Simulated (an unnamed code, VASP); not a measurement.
# Cross-check of KF (Carobbiite) between VASP and the unnamed code

Aim: how closely do two programs agree when they are given the same cell, functional and k mesh? The cell is taken from a series of runs on this material, whose earlier steps may have relaxed, scaled, displaced or heated it; both programs get it as it stands.

Main program and level: unnamed code; plane waves, with VASP 6.6.1 beside it; LDA.

## 1. The starting structure

It takes space group Fm-3m (No. 225, cubic). Conventional cell: a = 5.136 Å, b = 5.136 Å, c = 5.136 Å, α = 90.00°, β = 90.00°, γ = 90.00°. Nearest to K lie 6 F at 2.57 Å. Nearest to F lie 6 K at 2.57 Å. Farther neighbours and most contacts between anions are not listed.

Structure file:

```xyz
2
Lattice="0.0000 2.5681 2.5681 2.5681 0.0000 2.5681 2.5681 2.5681 0.0000" Properties=species:S:1:pos:R:3 pbc="T T T"
K     0.0000    0.0000    0.0000
F     2.5681    2.5681    2.5681
```

## 2. VASP: zone-centre phonons, LDA

Second derivatives magnify differences that forces hide, and they need a tight electronic threshold.

Lines of VASP's logs that name or quote its potential files are left out.

The input, INCAR:

```
SYSTEM = KF
PREC = Accurate
ENCUT = 600
EDIFF = 1E-08
NELM = 120
ISMEAR = 0
SIGMA = 0.01
LREAL = .FALSE.
ALGO = Normal
GGA = PW92
NBANDS = 14
LORBIT = 11
LWAVE = .FALSE.
LCHARG = .FALSE.
ISIF = 2
IBRION = 8
LEPSILON = .TRUE.
LASPH = .TRUE.
GGA_COMPAT = .FALSE.
EFERMI = MIDGAP
KPAR = 2
```

The input, POSCAR:

```
KF
1.0
    0.0000000000      2.5680996380      2.5680996380
    2.5680996380      0.0000000000      2.5680996380
    2.5680996380      2.5680996380      0.0000000000
K F
1 1
Direct
    0.0000000000      0.0000000000      0.0000000000
    0.5000000000      0.5000000000      0.5000000000
```

The input, KPOINTS:

```
Automatic mesh
0
Gamma
8 8 8
0 0 0
```

The projector-augmented-wave data sets are K_sv and F (LDA family, release 64).

Run with:

```console
> mpirun -np 2 vasp_std
```

Numbers of over 12 decimals in the logs are rounded to 6 here.

Log:

```text
[banner, memory and clock lines left out]
running    2 mpi-ranks, on    1 nodes
 distrk:  each k-point on    1 cores,    2 groups
 distr:  one band on    1 cores,    1 groups

 POSCAR found type information on POSCAR K F
 POSCAR found :  2 types and       2 ions
|                                                                             |
|               ----> ADVICE to this user running VASP <----                  |
|                                                                             |
|     You enforced a specific xc type in the INCAR file but a different       |
|     [... a line on the potential file left out ...]
|     I HOPE YOU KNOW WHAT YOU ARE DOING!                                     |
|                                                                             |

 LDA part: xc-table for (Slater(with rela. corr.)+PW92), standard interpolation
 POSCAR, INCAR and KPOINTS ok, starting setup
 FFT: planning ... GRIDC
 FFT: planning ... GRID_SOFT
 FFT: planning ... GRID
 WAVECAR not read
 entering main loop
       N       E                     dE             d eps       ncg     rms          rms(c)
DAV:   1     0.132173273639E+03    0.13217E+03   -0.92746E+03   812   0.128E+03
DAV:   2    -0.429478555808E+01   -0.13647E+03   -0.12028E+03   976   0.322E+02
DAV:   3    -0.100833155299E+02   -0.57885E+01   -0.57557E+01  1066   0.631E+01
DAV:   4    -0.102532083720E+02   -0.16989E+00   -0.16985E+00  1042   0.100E+01
DAV:   5    -0.102548875737E+02   -0.16792E-02   -0.16791E-02  1092   0.111E+00    0.641E+00
DAV:   6    -0.914197545718E+01    0.11129E+01   -0.32682E+00   880   0.171E+01    0.487E+00
DAV:   7    -0.909601019206E+01    0.45965E-01   -0.88286E-02   956   0.247E+00    0.292E+00
DAV:   8    -0.907083880673E+01    0.25171E-01   -0.46182E-02   974   0.225E+00    0.215E-01
DAV:   9    -0.907086567316E+01   -0.26866E-04   -0.40014E-03   980   0.529E-01    0.106E-01
DAV:  10    -0.907094852412E+01   -0.82851E-04   -0.45464E-04  1030   0.230E-01    0.478E-02
DAV:  11    -0.907093642152E+01    0.12103E-04   -0.44336E-05  1094   0.795E-02    0.130E-02
DAV:  12    -0.907093954648E+01   -0.31250E-05   -0.20510E-06   840   0.133E-02    0.171E-03
DAV:  13    -0.907093965211E+01   -0.10564E-06   -0.29782E-07  1098   0.488E-03    0.181E-03
DAV:  14    -0.907093962490E+01    0.27210E-07   -0.10916E-07   982   0.321E-03    0.193E-04
DAV:  15    -0.907093962572E+01   -0.81968E-09   -0.42920E-09   490   0.602E-04
   1 F= -.90709396E+01 E0= -.90709396E+01  d E =0.000000E+00
 Linear response reoptimize wavefunctions to high precision
DAV:   1    -0.907093962533E+01    0.38926E-09   -0.80555E-10   548   0.322E-04
DAV:   2    -0.907093962532E+01    0.11369E-10   -0.15612E-10   466   0.126E-04
 Linear response G [H, r] |phi>, progress :
  Direction:   1
       N       E                     dE             d eps       ncg     rms
RMM:   1    -0.523227193335E+02   -0.52323E+02    0.32434E+02  1475   0.102E+02
RMM:   2    -0.531779749600E+02   -0.85526E+00   -0.42763E+00  1365   0.189E+01
RMM:   3    -0.534893782251E+02   -0.31140E+00   -0.11715E+00  1695   0.554E+00
RMM:   4    -0.535356381069E+02   -0.46260E-01   -0.22920E-01  1862   0.180E+00
RMM:   5    -0.535475356014E+02   -0.11897E-01   -0.61551E-02  1847   0.800E-01
RMM:   6    -0.535501459127E+02   -0.26103E-02   -0.19492E-02  1879   0.398E-01
RMM:   7    -0.535507678048E+02   -0.62189E-03   -0.62249E-03  1813   0.198E-01
RMM:   8    -0.535509132621E+02   -0.14546E-03   -0.21985E-03  1799   0.103E-01
RMM:   9    -0.535509508390E+02   -0.37577E-04    0.11734E-03  1796   0.546E-02
RMM:  10    -0.535509582409E+02   -0.74019E-05   -0.59482E-04  1738   0.295E-02
RMM:  11    -0.535509630450E+02   -0.48041E-05   -0.94793E-04  1714   0.164E-02
RMM:  12    -0.535509619747E+02    0.10703E-05    0.12822E-04  1660   0.933E-03
RMM:  13    -0.535509615708E+02    0.40387E-06   -0.58975E-04  1608   0.542E-03
RMM:  14    -0.535509616222E+02   -0.51416E-07   -0.25092E-04  1529   0.321E-03
[...]
RMM:  18    -0.535509610627E+02    0.26317E-08   -0.53786E-05  1110   0.526E-04
RMM:  19    -0.535509609725E+02    0.90183E-07   -0.18982E-04  1010   0.367E-04
RMM:  20    -0.535509609636E+02    0.89174E-08   -0.40095E-05   931   0.270E-04
RMM:  21    -0.535509609252E+02    0.38431E-07   -0.87705E-05   894   0.211E-04
RMM:  22    -0.535509609138E+02    0.11374E-07   -0.16427E-05   877   0.172E-04
RMM:  23    -0.535509608944E+02    0.19410E-07   -0.42429E-05   845   0.149E-04
RMM:  24    -0.535509608938E+02    0.59364E-09   -0.13375E-05   797   0.133E-04
RMM:  25    -0.535509608774E+02    0.16405E-07   -0.17316E-05   771   0.123E-04
[...]
RMM:   1    -0.104594938085E+00   -0.10459E+00   -0.15330E-01  1740   0.263E+00
RMM:   2    -0.106401309228E+00   -0.18064E-02   -0.14553E-02  1528   0.548E-01
RMM:   3    -0.107652274410E+00   -0.12510E-02   -0.24016E-03  1679   0.185E-01
RMM:   4    -0.107842935109E+00   -0.19066E-03   -0.36774E-04  1756   0.676E-02
RMM:   5    -0.107870857357E+00   -0.27922E-04   -0.73672E-05  1665   0.282E-02
RMM:   6    -0.107876410577E+00   -0.55532E-05   -0.13073E-05  1595   0.118E-02
RMM:   7    -0.107877427916E+00   -0.10173E-05   -0.27660E-06  1522   0.525E-03
RMM:   8    -0.107877652621E+00   -0.22471E-06   -0.62530E-07  1448   0.239E-03
[...]
RMM:   5    -0.110895260938E+00   -0.23717E-02   -0.67195E-04  3401   0.176E-01    0.171E-02
RMM:   6    -0.111170120266E+00   -0.27486E-03   -0.16204E-04  3650   0.599E-02    0.103E-02
RMM:   7    -0.111267529419E+00   -0.97409E-04   -0.27588E-05  3543   0.235E-02    0.316E-03
RMM:   8    -0.111246172868E+00    0.21357E-04   -0.50416E-06  3663   0.100E-02    0.163E-03
RMM:   9    -0.111253275966E+00   -0.71031E-05   -0.22103E-06  3767   0.458E-03    0.887E-04
RMM:  10    -0.111256171066E+00   -0.28951E-05   -0.35123E-06  3691   0.203E-03    0.314E-04
RMM:  11    -0.111255510976E+00    0.66009E-06   -0.11548E-06  3640   0.952E-04    0.120E-04
RMM:  12    -0.111255434750E+00    0.76226E-07   -0.24233E-07  3431   0.443E-04    0.647E-05
RMM:  13    -0.111255712147E+00   -0.27740E-06   -0.16581E-07  3112   0.207E-04    0.234E-05
RMM:  14    -0.111255623335E+00    0.88812E-07   -0.49725E-08  2624   0.104E-04    0.468E-05
RMM:  15    -0.111255687204E+00   -0.63869E-07   -0.75482E-09  2160   0.618E-05    0.192E-05
RMM:  16    -0.111255691753E+00   -0.45493E-08   -0.48187E-09  1734   0.458E-05    0.179E-05
 change of polarisation eV/A/(eV/A) component  2 :     0.006     0.207    -0.003
 dielectric tensor                  component  2 :     0.032     2.106    -0.018
 Linear response to external field, progress :
  Direction:   3
       N       E                     dE             d eps       ncg     rms          rms(c)
RMM:   1    -0.113657077944E+00   -0.11366E+00   -0.17806E-01  3566   0.269E+00
RMM:   2    -0.116359254498E+00   -0.27022E-02   -0.16802E-02  3102   0.621E-01    0.652E-01
RMM:   3    -0.107029265274E+00    0.93300E-02   -0.11130E-02  2994   0.683E-01    0.310E-01
RMM:   4    -0.108523491938E+00   -0.14942E-02   -0.41324E-03  3111   0.461E-01    0.108E-01
RMM:   5    -0.110895277334E+00   -0.23718E-02   -0.67213E-04  3401   0.176E-01    0.171E-02
RMM:   6    -0.111170066335E+00   -0.27479E-03   -0.16206E-04  3645   0.599E-02    0.103E-02
RMM:   7    -0.111267542730E+00   -0.97476E-04   -0.27599E-05  3544   0.235E-02    0.316E-03
RMM:   8    -0.111246167914E+00    0.21375E-04   -0.51963E-06  3656   0.100E-02    0.162E-03
RMM:   9    -0.111253313427E+00   -0.71455E-05   -0.61561E-07  3757   0.459E-03    0.885E-04
RMM:  10    -0.111256203723E+00   -0.28903E-05   -0.14282E-06  3680   0.205E-03    0.317E-04
RMM:  11    -0.111255501008E+00    0.70271E-06   -0.88088E-08  3630   0.966E-04    0.125E-04
RMM:  12    -0.111255431705E+00    0.69303E-07   -0.46862E-07  3426   0.458E-04    0.787E-05
RMM:  13    -0.111255671364E+00   -0.23966E-06   -0.12623E-07  3066   0.216E-04    0.128E-05
RMM:  14    -0.111255623663E+00    0.47701E-07   -0.10138E-07  2588   0.107E-04    0.463E-05
RMM:  15    -0.111255699308E+00   -0.75644E-07   -0.25577E-08  2148   0.640E-05    0.119E-05
RMM:  16    -0.111255695807E+00    0.35011E-08    0.10553E-09  1751   0.466E-05    0.163E-05
 change of polarisation eV/A/(eV/A) component  3 :    -0.001     0.002     0.207
 dielectric tensor                  component  3 :    -0.006     0.012     2.106
 Linear response DOF=           2
 Linear response progress:
  Degree of freedom:   1/  2
       N       E                     dE             d eps       ncg     rms          rms(c)
RMM:   1    -0.293961695247E+00   -0.29396E+00    0.15610E-01  2603   0.406E+00
RMM:   2    -0.293611387351E+00    0.35031E-03   -0.27947E-02  2905   0.104E+00    0.460E-02
RMM:   3    -0.295068279408E+00   -0.14569E-02   -0.34853E-03  3308   0.317E-01    0.258E-02
RMM:   4    -0.295298638993E+00   -0.23036E-03   -0.46628E-04  3580   0.867E-02    0.222E-02
RMM:   5    -0.295343624271E+00   -0.44985E-04   -0.77849E-05  3460   0.394E-02    0.251E-03
RMM:   6    -0.295350348009E+00   -0.67237E-05   -0.18474E-05  3732   0.158E-02    0.241E-03
RMM:   7    -0.295346456606E+00    0.38914E-05   -0.28937E-06  3628   0.658E-03    0.885E-04
RMM:   8    -0.295339501363E+00    0.69552E-05    0.62761E-07  3672   0.288E-03    0.149E-04
RMM:   9    -0.295340624476E+00   -0.11231E-05    0.90157E-07  3763   0.134E-03    0.425E-04
RMM:  10    -0.295339300286E+00    0.13242E-05   -0.19515E-07  3655   0.612E-04    0.172E-04
RMM:  11    -0.295338873868E+00    0.42642E-06    0.60702E-07  3871   0.272E-04    0.474E-05
RMM:  12    -0.295338849741E+00    0.24127E-07    0.52564E-07  3917   0.111E-04    0.436E-05
RMM:  13    -0.295338770222E+00    0.79519E-07    0.11785E-07  3772   0.502E-05    0.286E-05
RMM:  14    -0.295338619950E+00    0.15027E-06    0.56973E-08  3428   0.297E-05    0.771E-06
RMM:  15    -0.295338646983E+00   -0.27034E-07    0.26207E-08  3527   0.127E-05    0.365E-07
RMM:  16    -0.295338648377E+00   -0.13939E-08   -0.71247E-09  3340   0.559E-06    0.732E-07
 first order change of Fermi-energy  -0.46245E-03
 force on displaced ion       1 direction 1 :  -2.357   0.000   0.000
 Born effective charge ion    1 direction 1 :   1.152   0.000   0.000
 Linear response progress:
  Degree of freedom:   2/  2
       N       E                     dE             d eps       ncg     rms          rms(c)
RMM:   1    -0.527496733506E+00   -0.52750E+00    0.55636E-01  3117   0.413E+00
RMM:   2    -0.522095422988E+00    0.54013E-02   -0.69352E-03  2631   0.697E-01    0.801E-02
RMM:   3    -0.523385645022E+00   -0.12902E-02   -0.76627E-04  2843   0.140E-01    0.446E-02
RMM:   4    -0.525026713950E+00   -0.16411E-02   -0.36424E-04  2861   0.105E-01    0.105E-02
RMM:   5    -0.525072233419E+00   -0.45519E-04   -0.79203E-05  3438   0.316E-02    0.475E-03
RMM:   6    -0.525063439580E+00    0.87938E-05   -0.11621E-05  3523   0.108E-02    0.310E-03
RMM:   7    -0.525046795431E+00    0.16644E-04   -0.20431E-06  3432   0.468E-03    0.746E-04
RMM:   8    -0.525049514534E+00   -0.27191E-05   -0.57282E-07  3571   0.200E-03    0.199E-04
RMM:   9    -0.525049674142E+00   -0.15961E-06   -0.54280E-07  3636   0.781E-04    0.978E-05
RMM:  10    -0.525049471864E+00    0.20228E-06    0.41945E-07  3746   0.332E-04    0.599E-05
RMM:  11    -0.525049380086E+00    0.91778E-07    0.23362E-07  3530   0.148E-04    0.698E-06
RMM:  12    -0.525049430292E+00   -0.50206E-07    0.57021E-08  3739   0.646E-05    0.451E-06
RMM:  13    -0.525049428687E+00    0.16050E-08    0.53816E-08  3638   0.280E-05    0.332E-06
 first order change of Fermi-energy  -0.14587E-05
 force on displaced ion       2 direction 1 :  -2.334   0.000   0.000
 Born effective charge ion    2 direction 1 :  -1.152   0.000   0.000
 Born effective charges drift removed
 Linear response finished
```

Hardware: 2 MPI ranks of Intel Xeon Platinum 8259CL at 2.50GHz (Skylake/Cascade Lake), shared host.

From OUTCAR (step 2):

```text
ion  position               nearest neighbor table
   1  0.000  0.000  0.000-   2 2.57   2 2.57   2 2.57   2 2.57   2 2.57   2 2.57
   2  0.500  0.500  0.500-   1 2.57   1 2.57   1 2.57   1 2.57   1 2.57   1 2.57

  LATTYP: Found a face centered cubic cell.
 ALAT       =     5.1361992760

 Subroutine GETGRP returns: Found 48 space group operations
 (whereof 48 operations were pure point group operations)

The static configuration has the point symmetry O_h .

 Found     29 irreducible k-points:

   k-points           NKPTS =     29   k-points in BZ     NKDIM =     29   number of bands    NBANDS=     14

   dimension x,y,z NGX =    30 NGY =   30 NGZ =   30
   dimension x,y,z NGXF=    60 NGYF=   60 NGZF=   60

   ENCUT  =  600.0 eV  44.10 Ry    6.64 a.u.   7.25  7.25  7.25*2*pi/ulx,y,z

   NELECT =      16.0000    total number of electrons

 k-points in reciprocal lattice and weights: Automatic mesh
   0.00000000  0.00000000  0.00000000       0.002
   0.12500000  0.00000000  0.00000000       0.016
   0.25000000  0.00000000  0.00000000       0.016
   0.37500000  0.00000000  0.00000000       0.016
   0.50000000  0.00000000  0.00000000       0.008
   0.12500000  0.12500000  0.00000000       0.012
   0.25000000  0.12500000  0.00000000       0.047
   0.37500000  0.12500000  0.00000000       0.047
   0.50000000  0.12500000  0.00000000       0.047
[...]
-0.37500000  0.50000000  0.12500000       0.023
  -0.25000000  0.50000000  0.25000000       0.012

 average (electrostatic) potential at core
       1 -34.9460       2 -77.6350

  Total        0.1859568      0.1859568      0.1859568      0.0000000      0.0000000      0.0000000
  in kB        8.7954314      8.7954314      8.7954314      0.0000000      0.0000000      0.0000000
  external PRESSURE =       8.7954314 kB  Pullay stress =       0.0000000 kB

  energy-cutoff  :      600.00
  volume of cell :       33.87
      direct lattice vectors                 reciprocal lattice vectors
     0.000000000  2.568099638  2.568099638    -0.194696496  0.194696496  0.194696496
     2.568099638  0.000000000  2.568099638     0.194696496 -0.194696496  0.194696496
     2.568099638  2.568099638  0.000000000     0.194696496  0.194696496 -0.194696496

 POSITION                                       TOTAL-FORCE (eV/Angst)
 -----------------------------------------------------------------------------------
      0.00000      0.00000      0.00000         0.000000     -0.000000     -0.000000
      2.56810      2.56810      2.56810        -0.000000      0.000000      0.000000
 -----------------------------------------------------------------------------------
    total drift:                                0.000000      0.000000      0.000000

 MACROSCOPIC STATIC DIELECTRIC TENSOR (including local field effects in DFT)
 ------------------------------------------------------
           2.106396     0.000000    -0.000000
           0.000000     2.106396    -0.000000
          -0.000000     0.000000     2.106396
 ------------------------------------------------------

 PIEZOELECTRIC TENSOR (including local field effects)  for field in x, y, z        (C/m^2)
          XX          YY          ZZ          XY          YZ          ZX
  --------------------------------------------------------------------------------
  x     0.00000     0.00000     0.00000     0.00000     0.00000     0.00000
  y     0.00000     0.00000     0.00000     0.00000     0.00000     0.00000
  z     0.00000     0.00000     0.00000     0.00000     0.00000     0.00000

 BORN EFFECTIVE CHARGES (including local field effects) (in |e|, cummulative output)
 ---------------------------------------------------------------------------------
 ion    1
    1     1.15203    -0.00000     0.00000
    2     0.00000     1.15203    -0.00000
    3     0.00000     0.00000     1.15203
 ion    2
    1    -1.15203     0.00000     0.00000
    2     0.00000    -1.15203     0.00000
    3    -0.00000     0.00000    -1.15203

 Eigenvectors and eigenvalues of the dynamical matrix
 ----------------------------------------------------

   1 f  =    6.690180 THz    42.035640 2PiTHz  223.160381 cm-1    27.668348 meV
             X         Y         Z           dx          dy          dz
      0.000000  0.000000  0.000000    -0.573762    0.000000    0.000000
      2.568100  2.568100  2.568100     0.819022   -0.000000    0.000000

   2 f  =    6.690180 THz    42.035640 2PiTHz  223.160381 cm-1    27.668348 meV
             X         Y         Z           dx          dy          dz
      0.000000  0.000000  0.000000     0.000000    0.000000   -0.573762
      2.568100  2.568100  2.568100     0.000000    0.000000    0.819022

   3 f  =    6.690180 THz    42.035640 2PiTHz  223.160381 cm-1    27.668348 meV
             X         Y         Z           dx          dy          dz
      0.000000  0.000000  0.000000     0.000000   -0.573762   -0.000000
      2.568100  2.568100  2.568100    -0.000000    0.819022    0.000000

   4 f/i=    0.015618 THz     0.098129 2PiTHz    0.520951 cm-1     0.064590 meV
             X         Y         Z           dx          dy          dz
      0.000000  0.000000  0.000000     0.780135   -0.249371    0.000000
      2.568100  2.568100  2.568100     0.546520   -0.174696    0.000000

   5 f/i=    0.015618 THz     0.098129 2PiTHz    0.520951 cm-1     0.064590 meV
             X         Y         Z           dx          dy          dz
      0.000000  0.000000  0.000000     0.249371    0.780135   -0.000000
      2.568100  2.568100  2.568100     0.174696    0.546520    0.000000

   6 f/i=    0.015618 THz     0.098129 2PiTHz    0.520951 cm-1     0.064590 meV
             X         Y         Z           dx          dy          dz
      0.000000  0.000000  0.000000     0.000000    0.000000    0.819022
      2.568100  2.568100  2.568100     0.000000    0.000000    0.573762

 MACROSCOPIC STATIC DIELECTRIC TENSOR IONIC CONTRIBUTION
 ------------------------------------------------------
           3.022670    -0.000000     0.000000
          -0.000000     3.022670    -0.000000
           0.000000    -0.000000     3.022670
 ------------------------------------------------------

 ELASTIC MODULI CONTR FROM IONIC RELAXATION (kBar)
 Direction    XX          YY          ZZ          XY          YZ          ZX
 --------------------------------------------------------------------------------
 XX           0.0000      0.0000      0.0000      0.0000      0.0000      0.0000
 YY           0.0000      0.0000      0.0000      0.0000      0.0000      0.0000
 ZZ           0.0000      0.0000      0.0000      0.0000      0.0000      0.0000
 XY           0.0000      0.0000      0.0000      0.0000      0.0000      0.0000
 YZ           0.0000      0.0000      0.0000      0.0000      0.0000      0.0000
 ZX           0.0000      0.0000      0.0000      0.0000      0.0000      0.0000
 --------------------------------------------------------------------------------

 PIEZOELECTRIC TENSOR IONIC CONTR  for field in x, y, z        (C/m^2)
          XX          YY          ZZ          XY          YZ          ZX
  --------------------------------------------------------------------------------
  x     0.00000     0.00000     0.00000     0.00000     0.00000     0.00000
  y     0.00000     0.00000     0.00000     0.00000     0.00000     0.00000
  z     0.00000     0.00000     0.00000     0.00000     0.00000     0.00000
```

(Part 1 of 2 ends here.)

[Lines on the potential files, build, host, timing and source positions are cut from VASP's logs without a mark.]

[Logs are printed without paths, hosts, clocks, repeated set-up lines and the standing remarks that a program may print on its own settings, such as how far it seeks lower states.]

[Hosts, paths, dates, database ids (printed as entryN), source tags and the programs' standing remarks are cut or masked in the printed files.]

[VASP runs that did not converge can be left out without a line of their own.]
